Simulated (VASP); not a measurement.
# Li2SiPbS4 (P1) in VASP: a series of runs, part 2 of 2

VASP 6.6.1. The steps go on from the part before.

## (3) Single point, PBE

Input file INCAR:

```
SYSTEM = Li2SiPbS4
ALGO = Normal
EDIFF = 1E-7
ENCUT = 520
GGA = PE
ISIF = 2
ISMEAR = 1
LASPH = .TRUE.
LCHARG = .FALSE.
LREAL = .FALSE.
LWAVE = .FALSE.
NBANDS = 34
NELM = 100
PREC = Accurate
SIGMA = 0.15
```

Input file KPOINTS:

```
k-points
0
G
  3 3 3
  0 0 0
```

Input file POSCAR:

```
Li2SiPbS4
1.0
   -3.2481040000      3.2481040000      3.8872400000
    3.2481040000     -3.2481040000      3.8872400000
    3.2481040000      3.2481040000     -3.8872400000
Li Pb Si S
2 1 1 4
Direct
    0.7163849304      0.2542885813      0.4956220614
    0.3075111447      0.7389191292      0.4360771699
    0.5017688087      0.4950034773     -0.0031188964
   -0.0003425555      0.0055953701      0.0110492152
    0.3652696557      0.3584641470      0.4162228180
    0.6331016059      0.0213687304     -0.0529976873
    1.0028236912      0.9724342702      0.6456243396
   -0.0080770901      0.6583144417     -0.0032659053
```

Potentials or basis: VASP PAW PBE potentials, release 64 (Li_sv, Pb_d, Si, S).

Run with:

```sh
> cat potpaw_PBE.64/Li_sv/POTCAR potpaw_PBE.64/Pb_d/POTCAR potpaw_PBE.64/Si/POTCAR potpaw_PBE.64/S/POTCAR > POTCAR
> mpirun -np 1 vasp_std > vasp.out
```

OUTCAR:

```text
SYSTEM = Li2SiPbS4
   EDIFF = 1E-7
   ENCUT = 520
   GGA = PE
   ISIF = 2
   ISMEAR = 1
   LASPH = .TRUE.
   LREAL = .FALSE.
   NELM = 100
   PREC = Accurate

 ion  position               nearest neighbor table
   1  0.716  0.254  0.496-   5 2.22   8 2.48
   2  0.308  0.739  0.436-   8 2.29   5 2.33   6 2.39   3 3.23
   3  0.502  0.495  0.997-   5 2.92   8 2.95   6 3.01   7 3.07   2 3.23   7 3.25   6 3.30   5 3.31
                             8 3.37
[... 723 lines left out ...]
  -------------------------------------------------------------------------------------
  Total        2.4466901      2.1532826      2.3400631     -1.9630412     -0.5010286     -0.4928442
  in kB       23.8961727     21.0305393     22.8547751    -19.1725020     -4.8934133     -4.8134781
  external PRESSURE =      22.5938291 kB  Pullay stress =       0.0000000 kB

 VOLUME and BASIS-vectors are now :
 -----------------------------------------------------------------------------
  energy-cutoff  :      520.00
  volume of cell :      164.04
      direct lattice vectors                 reciprocal lattice vectors
    -3.248104000  3.248104000  3.887240000     0.000000000  0.153935958  0.128625966
     3.248104000 -3.248104000  3.887240000     0.153935958  0.000000000  0.128625966
     3.248104000  3.248104000 -3.887240000     0.153935958  0.153935958  0.000000000

 POSITION                                       TOTAL-FORCE (eV/Angst)
 -----------------------------------------------------------------------------------
      0.10890      3.11077      1.84664        -0.616170      0.658711      0.350528
      2.81768      0.01517      2.37259         0.589855      0.153621     -0.281664
      3.21600      3.25995     -0.00042        -0.206584      0.001693     -0.088689
     -3.19293      3.26471      3.86471         0.548852     -0.358076      1.479994
      1.32983      1.37404      1.19537        -0.464379     -1.093871     -0.858125
      1.08899      5.06293     -1.13714         1.092205      0.040422     -0.205745
      5.24645     -1.05234      1.28137         0.125280     -0.379761      0.299593
      2.15390      4.32109      2.54032        -1.069058      0.977261     -0.695893
 -----------------------------------------------------------------------------------
    total drift:                                0.000014     -0.000427     -0.000284

  FREE ENERGIE OF THE ION-ELECTRON SYSTEM (eV)
  ---------------------------------------------------
  free  energy   TOTEN  =       -36.2675886816 eV

  energy  without entropy=      -36.2715061646  energy(sigma->0) =      -36.26889451
```

Run time: 2 min. Hardware: 1 thread of AMD EPYC 7R13 (Zen 3), shared host; peak memory 0.33 GiB.

What came out:

* Free energy: -36.2676 eV
* Largest force: 1.619 eV/Å
* Band gap on the k mesh: 2.33 eV, indirect (least direct gap 2.39 eV)

Forces on the atoms (eV/Å):
```
Li  -0.616  0.659  0.351
Li   0.590  0.154 -0.282
Pb  -0.207  0.002 -0.089
Si   0.549 -0.358  1.480
S   -0.464 -1.094 -0.858
S    1.092  0.040 -0.206
S    0.125 -0.380  0.300
S   -1.069  0.977 -0.696
```

Levels at points of the mesh, in eV from the valence-band top:
| k point | band 22 | band 23 | band 24 | band 25 | band 26 | band 27 |
| --- | --- | --- | --- | --- | --- | --- |
| (0.00, 0.00, 0.00) | -1.15 | -0.66 | -0.36 | 3.47 | 4.48 | 4.61 |

Caveat: the k mesh is coarse (spacing up to 0.46 Å⁻¹), so the values aren't converged; the cutoff is under 1.25 times the usual one of these potentials, so pressure, stress and relaxed cells hold a basis-set (Pulay) error; spin-orbit coupling is left out, which as a rule narrows the gap of such compounds by several tenths of an eV; an odd mesh through Γ misses points on the zone boundary, where band edges often lie; forces of over 1 eV/Å show positions far from the minimum, so gaps and moduli don't describe the material at rest.

## (4) Single point, PBE

Input file INCAR:

```
SYSTEM = Li2SiPbS4
  ALGO = Normal
  EDIFF = 1E-6
  ENCUT = 520
  GGA = PE
  ISIF = 2
  ISMEAR = 1
  LASPH = .TRUE.
  LCHARG = .FALSE.
  LREAL = .FALSE.
  LWAVE = .FALSE.
  NBANDS = 34
  NELM = 100
  PREC = Accurate
  SIGMA = 0.15
```

KPOINTS is that of step 3.

Input file POSCAR:

```
Li2SiPbS4
1.0
   -3.2481040000      3.2481040000      3.8872400000
    3.2481040000     -3.2481040000      3.8872400000
    3.2481040000      3.2481040000     -3.8872400000
Li Pb Si S
2 1 1 4
Direct
    0.7214346581      0.2146209908      0.4696550665
    0.3230018441      0.7565897156      0.4373669993
    0.5012328375      0.4954630099     -0.0033921328
    0.0090084581      0.0265703957      0.0253945071
    0.3609900002      0.3605742192      0.4146672951
    0.6149480018      0.0192424764     -0.0749651181
    1.0122931416      0.9722708701      0.6354142293
   -0.0130943768      0.6640324947      0.0049319541
```

Potentials or basis: VASP PAW PBE potentials, release 64 (Li_sv, Pb_d, Si, S).

Run with:

```sh
> cat potpaw_PBE.64/Li_sv/POTCAR potpaw_PBE.64/Pb_d/POTCAR potpaw_PBE.64/Si/POTCAR potpaw_PBE.64/S/POTCAR > POTCAR
> mpirun -np 1 vasp_std > vasp.out
```

OUTCAR:

```text
SYSTEM = Li2SiPbS4
   EDIFF = 1E-6
   ENCUT = 520
   GGA = PE
   ISIF = 2
   ISMEAR = 1
   LASPH = .TRUE.
   LREAL = .FALSE.
   NELM = 100
   PREC = Accurate

 ion  position               nearest neighbor table
   1  0.721  0.215  0.470-   5 2.42   7 2.61   8 2.69
   2  0.323  0.757  0.437-   6 2.26   8 2.28   5 2.38   3 3.18
   3  0.501  0.495  0.997-   8 2.90   5 2.93   6 2.95   7 3.03   2 3.18   7 3.24   5 3.31   6 3.35
[... 724 lines left out ...]
  -------------------------------------------------------------------------------------
  Total        1.1709363      0.4166027      0.7995560     -0.1301898      0.3953632      0.5808269
  in kB       11.4362243      4.0688481      7.8090517     -1.2715292      3.8614070      5.6727821
  external PRESSURE =       7.7713747 kB  Pullay stress =       0.0000000 kB

 VOLUME and BASIS-vectors are now :
 -----------------------------------------------------------------------------
  energy-cutoff  :      520.00
  volume of cell :      164.04
      direct lattice vectors                 reciprocal lattice vectors
    -3.248104000  3.248104000  3.887240000     0.000000000  0.153935958  0.128625966
     3.248104000 -3.248104000  3.887240000     0.153935958  0.000000000  0.128625966
     3.248104000  3.248104000 -3.887240000     0.153935958  0.153935958  0.000000000

 POSITION                                       TOTAL-FORCE (eV/Angst)
 -----------------------------------------------------------------------------------
     -0.12069      3.17167      1.81301        -0.047562      0.226414      0.287638
      2.82895      0.01228      2.49648         0.273336     -0.024816     -0.423509
      3.21834      3.25583      0.00034        -0.240797      0.035697     -0.101596
      0.13953      0.02544      0.03959        -0.828228     -1.193185      0.369747
      1.34553      1.34823      1.19298        -0.328044     -0.335141     -0.203349
      1.06970      4.93952     -1.13058         0.975290      1.083766      0.509006
      5.18200     -1.05422      1.35723         0.926143     -0.020680     -0.486015
     -1.03271      1.06475      6.39842        -0.730137      0.227944      0.048079
 -----------------------------------------------------------------------------------
    total drift:                                0.000044      0.000209     -0.000128

  FREE ENERGIE OF THE ION-ELECTRON SYSTEM (eV)
  ---------------------------------------------------
  free  energy   TOTEN  =       -36.1850886340 eV

  energy  without entropy=      -36.1907233629  energy(sigma->0) =      -36.18696688
```

stdout:

```text
POSCAR found type information on POSCAR LiPbSiS
 POSCAR found :  4 types and       8 ions
 scaLAPACK will be used
 LDA part: xc-table for (Slater+PW92), standard interpolation
 POSCAR, INCAR and KPOINTS ok, starting setup
 FFT: planning ... GRIDC
 FFT: planning ... GRID_SOFT
 FFT: planning ... GRID
 WAVECAR not read
 entering main loop
```

It took 96 s on 1 thread of AMD EPYC 7R13 (Zen 3), shared host; peak memory 0.33 GiB.

Results:

* Free energy: -36.1851 eV
* Largest force: 1.544 eV/Å
* Band gap on the k mesh: 2.32 eV, indirect (least direct gap 2.41 eV)

Forces in eV/Å, atoms in the order of the input:
```
Li  -0.048  0.226  0.288
Li   0.273 -0.025 -0.424
Pb  -0.241  0.036 -0.102
Si  -0.828 -1.193  0.370
S   -0.328 -0.335 -0.203
S    0.975  1.084  0.509
S    0.926 -0.021 -0.486
S   -0.730  0.228  0.048
```

Caveat: the k mesh is coarse (spacing up to 0.46 Å⁻¹), so the values aren't converged; the cutoff is under 1.25 times the usual one of these potentials, so pressure, stress and relaxed cells hold a basis-set (Pulay) error; spin-orbit coupling is left out, which as a rule narrows the gap of such compounds by several tenths of an eV; an odd mesh through Γ misses points on the zone boundary, where band edges often lie; forces of over 1 eV/Å show positions far from the minimum, so gaps and moduli don't describe the material at rest.
